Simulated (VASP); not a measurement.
# Lattice of Bi2Pd (Urvantsevite), functional by functional, part 3 of 3

Which functional gives which lattice for Bi2Pd (Urvantsevite)? The starting structure is a measured crystal structure from the Crystallography Open Database. The first relaxation on each setting starts from this cell expanded by 3 % in volume.

VASP 6.6.1.

Results so far: PBEsol 24.12 Å³ an atom; LDA 23.53 Å³ an atom; PBE 25.49 Å³ an atom; PBEsol + D3(BJ) 22.77 Å³ an atom; r2SCAN 25.25 Å³ an atom; r2SCAN + rVV10 24.71 Å³ an atom.

### Step 8. Relaxation with rev-vdW-DF2 (continued)

Level of this step: rev-vdW-DF2; plane waves and PAW (Bi_d, Pd) (VASP).

From OUTCAR (step 8):

```text
  Total        0.0145234      0.0145234      0.0144559      0.0000000     -0.0000000      0.0000000
  in kB        0.3125113      0.3125113      0.3110597      0.0000000     -0.0000000      0.0000000
  external PRESSURE =       0.3120274 kB  Pullay stress =       0.0000000 kB

 POSITION                                       TOTAL-FORCE (eV/Angst)
 -----------------------------------------------------------------------------------
     -0.00000     -3.39734     -4.68523        -0.000000      0.000000     -0.000532
     -1.69867     -1.69867     -1.76586         0.000000     -0.000000      0.000532
     -0.00000     -0.00000     -0.00000         0.000000     -0.000000     -0.000000
 -----------------------------------------------------------------------------------
    total drift:                                0.000000     -0.000000     -0.000000

  FREE ENERGIE OF THE ION-ELECTRON SYSTEM (eV)
  ---------------------------------------------------
  free  energy   TOTEN  =        -5.2150121964 eV

  energy  without entropy=       -5.2148728420  energy(sigma->0) =       -5.21496574

[... 2 parts as in an earlier step ...]

[... 2 further parts left out ...]
[key lines of the parts left out:]
E-fermi :   8.8315
```

With rev-vdW-DF2 the relaxed cell holds 24.819 Å³ an atom, +1.48 % against the measured cell, with a = 3.397 Å and c = 12.902 Å. That is +2.91 % from PBEsol.

### Step 9. Relaxation with RPBE

RPBE by itself binds more weakly than PBE and expands cells. This run starts from the cell of an earlier relaxation, which isn't shown; the restart sets up the plane waves anew.

File INCAR:

```
SYSTEM = Bi2Pd
PREC = Accurate
ENCUT = 450
EDIFF = 1E-06
NELM = 100
ISMEAR = 1
SIGMA = 0.15
LREAL = .FALSE.
ALGO = Normal
GGA = RP
NBANDS = 26
LASPH = .TRUE.
LORBIT = 11
LWAVE = .FALSE.
LCHARG = .FALSE.
KPAR = 8
IBRION = 2
NSW = 50
ISIF = 3
EDIFFG = -0.006
```

File POSCAR:

```
Bi2Pd
1.0
    0.0000000000     -3.4494140952      0.0000000000
   -3.4494140952      0.0000000000      0.0000000000
    1.7247070475     -1.7247070475     -6.6341209166
Bi Pd
2 1
Direct
    0.6344829636      0.3655170364      0.7310340727
    0.3655170364      0.6344829636      0.2689659273
    0.0000000000      0.0000000000      0.0000000000
```

File KPOINTS:

```
Automatic mesh
0
Gamma
12 12 12
0 0 0
```

The projector-augmented-wave data sets are Bi_d and Pd (PBE family, release 64).

The run is started by

```console
mpirun -np 8 vasp_std
```

The program printed:

```text
[... set-up lines as in an earlier step ...]
 entering main loop
       N       E                     dE             d eps       ncg     rms          rms(c)
DAV:   1     0.394665358006E+03    0.39467E+03   -0.19191E+04  8508   0.168E+03
DAV:   2     0.221087662638E+02   -0.37256E+03   -0.36532E+03  8684   0.454E+02
DAV:   3    -0.112644713424E+02   -0.33373E+02   -0.32891E+02 10290   0.152E+02
DAV:   4    -0.123724885704E+02   -0.11080E+01   -0.11057E+01  9894   0.294E+01
[...]
DAV:  11    -0.122632328625E+02    0.11353E-04   -0.12178E-04 10488   0.823E-02    0.590E-03
DAV:  12    -0.122632327523E+02    0.11022E-06   -0.11497E-05  8506   0.212E-02    0.307E-03
DAV:  13    -0.122632321247E+02    0.62762E-06   -0.80231E-07  5358   0.693E-03
   1 F= -.12263232E+02 E0= -.12263157E+02  d E =-.122632E+02
[...]
N       E                     dE             d eps       ncg     rms          rms(c)
DAV:   1    -0.122646224788E+02   -0.13897E-02   -0.32849E-02  9146   0.229E+00    0.224E-01
[...]
DAV:   6    -0.122632408033E+02    0.22293E-05   -0.33725E-06  8038   0.153E-02    0.140E-03
DAV:   7    -0.122632406799E+02    0.12335E-06   -0.29696E-07  4420   0.552E-03
   2 F= -.12263241E+02 E0= -.12263169E+02  d E =-.855527E-05
 trial-energy change:   -0.000009  1 .order   -0.000007   -0.000055    0.000042
 step:   0.5719(harm=  0.5719)  dis= 0.00011  next Energy=   -12.263248 (dE=-0.159E-04)
[...]
N       E                     dE             d eps       ncg     rms          rms(c)
DAV:   1    -0.122635006097E+02   -0.25981E-03   -0.59888E-03  9148   0.976E-01    0.960E-02
DAV:   2    -0.122633087695E+02    0.19184E-03   -0.11130E-03  8972   0.331E-01    0.499E-02
DAV:   3    -0.122632543836E+02    0.54386E-04   -0.22088E-04  9470   0.138E-01    0.188E-02
DAV:   4    -0.122632461729E+02    0.82107E-05   -0.55836E-05 11624   0.824E-02    0.340E-03
DAV:   5    -0.122632475921E+02   -0.14192E-05   -0.22245E-06  6034   0.142E-02    0.263E-03
DAV:   6    -0.122632486602E+02   -0.10681E-05   -0.80819E-07  4374   0.900E-03    0.582E-04
DAV:   7    -0.122632487213E+02   -0.61126E-07   -0.12328E-07  4314   0.389E-03
   3 F= -.12263249E+02 E0= -.12263176E+02  d E =-.165966E-04
[...]
reached required accuracy - stopping structural energy minimisation
```

It took 29 s on 8 MPI ranks of Intel Xeon 6975P-C (Granite Rapids), shared host; peak memory 3 GiB.

OUTCAR, selected parts (step 9):

```text
  Total       -0.0012509     -0.0012509     -0.0010841      0.0000000      0.0000000     -0.0000000
  in kB       -0.0253658     -0.0253658     -0.0219845      0.0000000      0.0000000     -0.0000000
  external PRESSURE =      -0.0242387 kB  Pullay stress =       0.0000000 kB

 POSITION                                       TOTAL-FORCE (eV/Angst)
 -----------------------------------------------------------------------------------
     -0.00000     -3.45051     -4.85106        -0.000000      0.000000     -0.001658
     -1.72525     -1.72525     -1.78498         0.000000     -0.000000      0.001658
     -0.00000     -0.00000     -0.00000         0.000000      0.000000      0.000000
 -----------------------------------------------------------------------------------
    total drift:                                0.000000     -0.000000     -0.000000

  FREE ENERGIE OF THE ION-ELECTRON SYSTEM (eV)
  ---------------------------------------------------
  free  energy   TOTEN  =       -12.2632487213 eV

  energy  without entropy=      -12.2630290850  energy(sigma->0) =      -12.26317551

[... 2 parts as in an earlier step ...]

[... 2 further parts left out ...]
[key lines of the parts left out:]
E-fermi :   8.2800
```

With RPBE the relaxed cell holds 26.336 Å³ an atom, +7.68 % against the measured cell, with a = 3.451 Å and c = 13.272 Å. That is +9.20 % from PBEsol.

### Step 10. The runs compared

```csv
level,volume (Å³/atom),against the measured cell (%),a (Å),c (Å),pressure left (GPa),core minutes
PBEsol,24.118,-1.39,3.3635,12.7914,-0.02,19.9
LDA,23.53,-3.79,3.336,12.6859,0.03,21.0
PBE,25.49,4.22,3.4191,13.0828,0.04,22.8
PBEsol + D3(BJ),22.77,-6.9,3.3147,12.4346,-0.01,16.8
r2SCAN,25.253,3.25,3.3913,13.175,0.01,65.1
r2SCAN + rVV10,24.712,1.04,3.3758,13.0111,-0.02,92.3
rev-vdW-DF2,24.819,1.48,3.3973,12.9022,0.03,36.0
RPBE,26.336,7.68,3.4505,13.2721,0.0,13.3
```

Core minutes are wall time times ranks, summed over the relaxations behind a row (those for a bulk modulus apart), on shared hosts.

### Step 11. Outcome

```yaml
volume_pbesol: 24.12 Å³/atom
volume_lda: 23.53 Å³/atom
volume_pbe: 25.49 Å³/atom
volume_pbesol_d3_bj: 22.77 Å³/atom
volume_r2scan: 25.25 Å³/atom
volume_r2scan_rvv10: 24.71 Å³/atom
volume_rev_vdw_df2: 24.82 Å³/atom
volume_rpbe: 26.34 Å³/atom
```

What this shows: Across 8 levels the volume of Bi2Pd (Urvantsevite) spans 15.7 %, from 22.77 Å³ an atom (PBEsol + D3(BJ)) to 26.34 Å³ (RPBE). Against the measured volume of the starting structure, r2SCAN + rVV10 comes nearest (+1.0 %) and RPBE lies farthest (+7.7 %). The measured cell holds zero-point expansion and, unless it was taken cold, thermal expansion, which the runs lack, so small differences decide nothing. Adding D3(BJ) to PBEsol changes the volume by -5.6 %. Adding rVV10 to r2SCAN changes the volume by -2.1 %. Spin-orbit coupling is left out of all runs, which can matter with elements this heavy. All runs keep the symmetry of the start, so they can't find a distortion of lower symmetry. Further runs on this material are not shown.

[Lines on the potential files, build, host, timing and source positions are cut from VASP's logs without a mark.]

[Logs are printed without paths, hosts, clocks, repeated set-up lines and the standing remarks that a program may print on its own settings, such as how far it seeks lower states.]

[Hosts, paths, dates, database ids (printed as entryN), source tags and the programs' standing remarks are cut or masked in the printed files.]
